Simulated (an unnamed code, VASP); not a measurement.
# YSi: VASP beside the unnamed code, part 3 of 3

One calculation is typed for both programs; each brings its own data sets and cutoff. How far apart do they land? The cell is taken from a series of VASP runs on this material, whose earlier steps may have relaxed, scaled or displaced it; both programs get it as it stands.

VASP 6.6.1 and the unnamed code.

So far. Step 3 (VASP: single point, r2SCAN with rVV10): The run ends at a pressure of -0.06 GPa, with forces up to 0.037 eV/Å. Step 5 (VASP: band structure, r2SCAN with rVV10, spin-orbit …): The run ends at a pressure of 0.07 GPa, with forces up to 0.049 eV/Å.

## Step 6: unnamed code: band structure, r2SCAN with rVV10, spin-orbit coupling

Level of this step: the unnamed code beside VASP: Kohn-Sham DFT, plane waves, r2SCAN with rVV10, spin-orbit coupling (unnamed code).

The same cell, functional, mesh and smearing now go to the unnamed code, which takes its cutoff from its data sets.

The cell is taken from a series of VASP runs on this material, whose earlier steps may have relaxed, scaled or displaced it; both programs get it as it stands.

input.yaml

```yaml
crystal:
  lattice:
    - [2.1300801255, -5.26161542, 0.0]
    - [2.1300801255, 5.26161542, 0.0]
    - [0.0, 0.0, 3.8524515209]
  atoms:
    - { symbol: "Y", position: [0.1402724738, 0.8597275262, 0.25] }
    - { symbol: "Y", position: [0.8597275262, 0.1402724738, 0.75] }
    - { symbol: Si, position: [0.4244722322, 0.5755277678, 0.25] }
    - { symbol: Si, position: [0.5755277678, 0.4244722322, 0.75] }
hamiltonian:
  xc: r2scan
  pseudopotentials: { kind: paw_fr }
  dispersion: rvv10
magnetization:
  noncollinear: true
  spin_orbit: true
kpoints:
  mp_grid: { grid: [5, 5, 5] }
  band_path:
    path:
      - [0.0, 0.0, 0.0]
      - [0.11639, 0.11639, 0.0]
      - [0.25218, 0.25218, 0.0]
      - [0.23278, 0.33278, 0.0]
      - [0.09699, 0.43032, 0.0]
      - [0.0, 0.5, 0.0]
      - [0.0, 0.5, 0.23333]
      - [0.0, 0.5, 0.46667]
      - [0.07759, 0.44426, 0.5]
      - [0.21338, 0.34671, 0.5]
      - [0.27157, 0.27157, 0.5]
      - [0.13579, 0.13579, 0.5]
      - [0.0, 0.0, 0.5]
      - [0.0, 0.0, 0.33333]
      - [0.0, 0.0, 0.1]
      - [-0.06667, 0.06667, 0.0]
      - [-0.3, 0.3, 0.0]
      - [-0.5, 0.5, 0.0]
      - [-0.41639, 0.58361, 0.0]
      - [-0.31884, 0.68116, 0.0]
      - [-0.29097, 0.70903, 0.1]
      - [-0.29097, 0.70903, 0.33333]
      - [-0.29097, 0.70903, 0.5]
      - [-0.38852, 0.61148, 0.5]
      - [-0.48606, 0.51394, 0.5]
      - [-0.5, 0.5, 0.36667]
      - [-0.5, 0.5, 0.13333]
      - [-0.03333, 0.03333, 0.5]
      - [-0.26667, 0.26667, 0.5]
      - [-0.5, 0.5, 0.5]
    npoints: 1
scf:
  occupations: { method: gaussian, width: 0.05 }
  n_extra_bands: 16
output:
  forces: true
  stress: true
  eigenvalues: true
```

Started as:

```sh
dft run input.yaml --threads 2 --pin off --max-ram 4608MiB --backend cpu --events-out ev --progress --plain --runs-dir out
```

Numbers of over 12 decimals in the logs are rounded to 6 here.

The program printed:

```text
[...]
non-collinear run that drives no moment, with spin-orbit: no starting moment large enough to seed its density (crystal.atoms[].spin), no starting occupations that ask for one, no magnetisation constraint and no magnetic field, so the semilocal B_xc is pinned to zero
Crystal: 4 atoms, lattice volume = 86.354 Å³
[...]
k-point 1: bands = [... 26 lower, 10.0670, 10.0670, 10.3903, 10.3903, 10.6752, 10.6752, 12.0767, 12.0767, ... 12 higher]
  k-point 2: bands = [... 26 lower, 8.7570, 8.7570, 9.2555, 9.2555, 10.0431, 10.0431, 13.4968, 13.4968, ... 12 higher]
  k-point 26: bands = [... 26 lower, 9.1284, 9.1284, 10.0656, 10.0656, 10.8840, 10.8840, 12.0354, 12.0354, ... 12 higher]
[key lines of the parts left out:]
SCF converged after 8 iterations
Magnetization: |M| = 0.0000 μB,  M = (+0.0000, +0.0000, +0.0000) μB
Free energy (F): -8987.700225 eV
Fermi energy:    10.486266 eV
P = ⅓ Tr σ = 0.0633 GPa (0.633 kbar)
```

Wall time 53 s (2 threads of Arm Neoverse V1, shared host); peak memory 1 GiB.

## Step 7: Comparison

What differs besides the data sets and the points named for the pairs above, as far as they apply: spin-orbit coupling enters by fully relativistic files in the unnamed code and inside the spheres in VASP. Total energies have different zeros and are not compared.

Both answers:

```csv
quantity,unnamed code,VASP,difference
pressure (GPa),0.06,0.07,0.00
```

Forces (eV/Å; atoms numbered as in POSCAR):

```csv
atom,"unnamed code x, y, z","VASP x, y, z"
Y1,"0.000, -0.003, 0.000","0.000, -0.009, 0.000"
Y2,"0.000, 0.003, 0.000","0.000, 0.009, 0.000"
Si3,"0.000, 0.050, 0.000","0.000, 0.049, 0.000"
Si4,"0.000, -0.050, 0.000","0.000, -0.049, 0.000"
```

The forces differ by 2.6 meV/Å r.m.s., which is 12.9 % of the r.m.s. force of 0.02 eV/Å (both taken over all components). Levels from 3 eV below to 2 eV above the Fermi level differ by 5 meV r.m.s. and 15 meV at most; each VASP level is matched to the nearest of the unnamed code, which flatters the figure a little. The unnamed code's pressure holds a Pulay correction of 0.03 GPa; VASP's holds none.

## Step 8: unnamed code: electric field gradients, r2SCAN with rVV10

Field gradients test the density near the nuclei, where the PAW reconstruction matters most.

The cell is taken from a series of VASP runs on this material, whose earlier steps may have relaxed, scaled or displaced it; both programs get it as it stands.

input.yaml

```yaml
crystal:
  lattice:
    - [2.1300801255, -5.26161542, 0.0]
    - [2.1300801255, 5.26161542, 0.0]
    - [0.0, 0.0, 3.8524515209]
  atoms:
    - { symbol: "Y", position: [0.1402724738, 0.8597275262, 0.25] }
    - { symbol: "Y", position: [0.8597275262, 0.1402724738, 0.75] }
    - { symbol: Si, position: [0.4244722322, 0.5755277678, 0.25] }
    - { symbol: Si, position: [0.5755277678, 0.4244722322, 0.75] }
hamiltonian:
  xc: r2scan
  pseudopotentials: { kind: paw }
  dispersion: rvv10
kpoints:
  mp_grid: { grid: [6, 6, 6] }
scf:
  occupations: { method: gaussian, width: 0.05 }
  n_extra_bands: 5
output:
  forces: true
  stress: true
  eigenvalues: true
  efg: {}
```

The program printed:

```text
[...]
Y: output.efg is read without spin–orbit coupling, which moves field gradients at and beside such atoms by some per cent and up to a factor of two; PAW files take it under magnetization.noncollinear and magnetization.spin_orbit
[...]
Crystal: 4 atoms, lattice volume = 86.354 Å³
[...]
k-point 0: bands = [... 11 lower, 8.0526, 8.7002, 9.2626, 10.8977, 11.4033, 12.5276, 13.3368, 13.4414, ... 1 higher]
  k-point 1: bands = [... 11 lower, 7.8387, 8.0350, 10.3417, 10.5156, 10.5766, 12.1105, 12.9743, 13.4376, ... 1 higher]
  k-point 2: bands = [... 11 lower, 8.0685, 8.2573, 9.1148, 9.4312, 10.3893, 12.9157, 13.1811, 13.7268, ... 1 higher]
  k-point 51: bands = [... 11 lower, 6.4810, 8.8140, 8.8140, 10.5995, 10.5995, 12.3642, 12.3642, 12.7974, ... 1 higher]
[key lines of the parts left out:]
SCF converged after 7 iterations
Free energy (F): -8997.436239 eV
Fermi energy:    10.596287 eV
P = ⅓ Tr σ = -0.0125 GPa (-0.125 kbar)
```

Run time: 12 s. Hardware: 2 threads; peak memory 0.77 GiB.

The run ends at a pressure of -0.01 GPa, with forces up to 0.0095 eV/Å.

## Step 9: VASP: electric field gradients, r2SCAN with rVV10

The same cell, functional, mesh and smearing now go to VASP, with its own data sets and cutoff.

INCAR

```
SYSTEM = YSi
PREC = Accurate
ENCUT = 400
EDIFF = 1E-07
NELM = 100
ISMEAR = 0
SIGMA = 0.05
LREAL = .FALSE.
ALGO = Normal
METAGGA = R2SCAN
LUSE_VDW = .TRUE.
IVDW_NL = 2
BPARAM = 11.95
CPARAM = 0.0093
LASPH = .TRUE.
NBANDS = 21
LORBIT = 11
LWAVE = .FALSE.
LCHARG = .FALSE.
KPAR = 4
LEFG = .TRUE.
```

POSCAR

```
YSi
1.0
    2.1300801255     -5.2616154200      0.0000000000
    2.1300801255      5.2616154200      0.0000000000
    0.0000000000      0.0000000000      3.8524515209
Y Si
2 2
Direct
    0.1402724738      0.8597275262      0.2500000000
    0.8597275262      0.1402724738      0.7500000000
    0.4244722322      0.5755277678      0.2500000000
    0.5755277678      0.4244722322      0.7500000000
```

KPOINTS

```
Automatic mesh
0
Gamma
6 6 6
0 0 0
```

The projector-augmented-wave data sets are Y_sv and Si (PBE family, release 64).

Started as:

```sh
mpirun -np 4 vasp_std
```

The program printed:

```text
[... set-up lines as in an earlier step ...]
 entering main loop
       N       E                     dE             d eps       ncg     rms          rms(c)
Total rVV10 correction in eV:      0.5324331    32.7904247
Total rVV10 correction in eV:      0.5324331    32.7904247
Total rVV10 correction in eV:      0.5324331    32.7904247
Total rVV10 correction in eV:      0.5324331    32.7904247
DAV:   1     0.703505324574E+02    0.70351E+02   -0.13005E+04  2184   0.114E+03
DAV:   2    -0.582658381178E+02   -0.12862E+03   -0.12421E+03  2595   0.266E+02
DAV:   3    -0.689824678107E+02   -0.10717E+02   -0.10562E+02  3992   0.481E+01
DAV:   4    -0.694517768362E+02   -0.46931E+00   -0.46652E+00  2891   0.103E+01
DAV:   5    -0.694680456811E+02   -0.16269E-01   -0.16256E-01  3190   0.165E+00    0.419E+01
Total rVV10 correction in eV:      0.5213049    32.7904246
Total rVV10 correction in eV:      0.5213049    32.7904246
Total rVV10 correction in eV:      0.5213049    32.7904246
Total rVV10 correction in eV:      0.5213049    32.7904246
[...]
0.0000000    -0.0000000    -0.0000000   -16.5413369     0.0000000    15.5053071
     0.0000353    -0.0000000    -0.0000000   -16.5413074     0.0000000    15.5052795
     0.0000487    -0.0000000    -0.0000000   -16.5412892     0.0000000    15.5052624
     0.0000670    -0.0000000    -0.0000000   -16.5412588     0.0000000    15.5052339
     0.0000923    -0.0000000    -0.0000000   -16.5412086     0.0000000    15.5051868

ion   4
     0.0000000    -0.0000000    -0.0000000    -0.7558246     0.0000000     0.7106028
     0.0000353    -0.0000000    -0.0000000    -0.7558246     0.0000000     0.7106028
     0.0000487    -0.0000000    -0.0000000    -0.7558246     0.0000000     0.7106028
     0.0000670    -0.0000000    -0.0000000    -0.7558246     0.0000000     0.7106028
     0.0000923    -0.0000000    -0.0000000    -0.7558246     0.0000000     0.7106028

     0.0000000    -0.0000000    -0.0000000   -16.5413369     0.0000000    15.5053071
     0.0000353    -0.0000000    -0.0000000   -16.5413074     0.0000000    15.5052795
     0.0000487    -0.0000000    -0.0000000   -16.5412892     0.0000000    15.5052624
     0.0000670    -0.0000000    -0.0000000   -16.5412588     0.0000000    15.5052339
     0.0000923    -0.0000000    -0.0000000   -16.5412086     0.0000000    15.5051868

   1 F= -.61219243E+02 E0= -.61216651E+02  d E =-.518261E-02
```

From OUTCAR (step 9):

```text
  Total       -0.0045390     -0.0073262     -0.0017306      0.0000000      0.0000000      0.0000000
  in kB       -0.0842148     -0.1359283     -0.0321089      0.0000000      0.0000000      0.0000000
  external PRESSURE =      -0.0840840 kB  Pullay stress =       0.0000000 kB

 POSITION                                       TOTAL-FORCE (eV/Angst)
 -----------------------------------------------------------------------------------
      2.13008      3.78550      0.96311         0.000000      0.002317     -0.000000
      2.13008     -3.78550      2.88934         0.000000     -0.002317      0.000000
      2.13008      0.79480      0.96311         0.000000      0.003112      0.000000
      2.13008     -0.79480      2.88934         0.000000     -0.003112     -0.000000
 -----------------------------------------------------------------------------------
    total drift:                                0.000000     -0.000000     -0.000000

  FREE ENERGIE OF THE ION-ELECTRON SYSTEM (eV)
  ---------------------------------------------------
  free  energy   TOTEN  =       -61.2192427904 eV

  energy  without entropy=      -61.2140601785  energy(sigma->0) =      -61.21665148

[... 1 part as in an earlier step ...]

[... 2 further parts left out ...]
[key lines of the parts left out:]
E-fermi :   5.6273
```

The run ends at a pressure of -0.01 GPa, with forces up to 0.0031 eV/Å.

## Step 10: Side by side

What differs besides the data sets and the points named for the pairs above, as far as they apply: the unnamed code adds the response of the frozen cores to the gradients, VASP leaves it out. Total energies have different zeros and are not compared.

Both answers:

```csv
quantity,unnamed code,VASP,difference
pressure (GPa),-0.01,-0.01,0.00
Vzz at Y1 (V/Å²),-18.3,-16.9,-1.4
Vzz at Y2 (V/Å²),-18.3,-16.9,-1.4
Vzz at Si3 (V/Å²),-27.8,-27.5,-0.3
Vzz at Si4 (V/Å²),-27.8,-27.5,-0.3
```

At this near-relaxed geometry the largest component of a force difference is 7 meV/Å. The unnamed code's pressure holds a Pulay correction of 0.03 GPa; VASP's holds none.

## Step 11: Results

| Quantity | Value |
| --- | --- |
| difference in pressure (single point, r2SCAN with rVV10) | -0.0016 GPa |
| r.m.s. difference of levels near the Fermi level (band structure, r2SCAN with rVV10, spin-orbit coupling) | 5.0 meV |
| difference in Vzz at Y1 (electric field gradients, r2SCAN with rVV10) | -1.4 V/Å² |

What this shows: The r.m.s. difference of levels near the Fermi level is 5.0 meV (band structure, r2SCAN with rVV10, spin-orbit coupling), within the 80 meV picked in this series as the mark of a large difference. How closely two codes agree says nothing of how well the functional describes the real material.

[Lines on the potential files, build, host, timing and source positions are cut from VASP's logs without a mark.]

[Logs are printed without paths, hosts, clocks, repeated set-up lines and the standing remarks that a program may print on its own settings, such as how far it seeks lower states.]

[Hosts, paths, dates, database ids (printed as entryN), source tags and the programs' standing remarks are cut or masked in the printed files.]
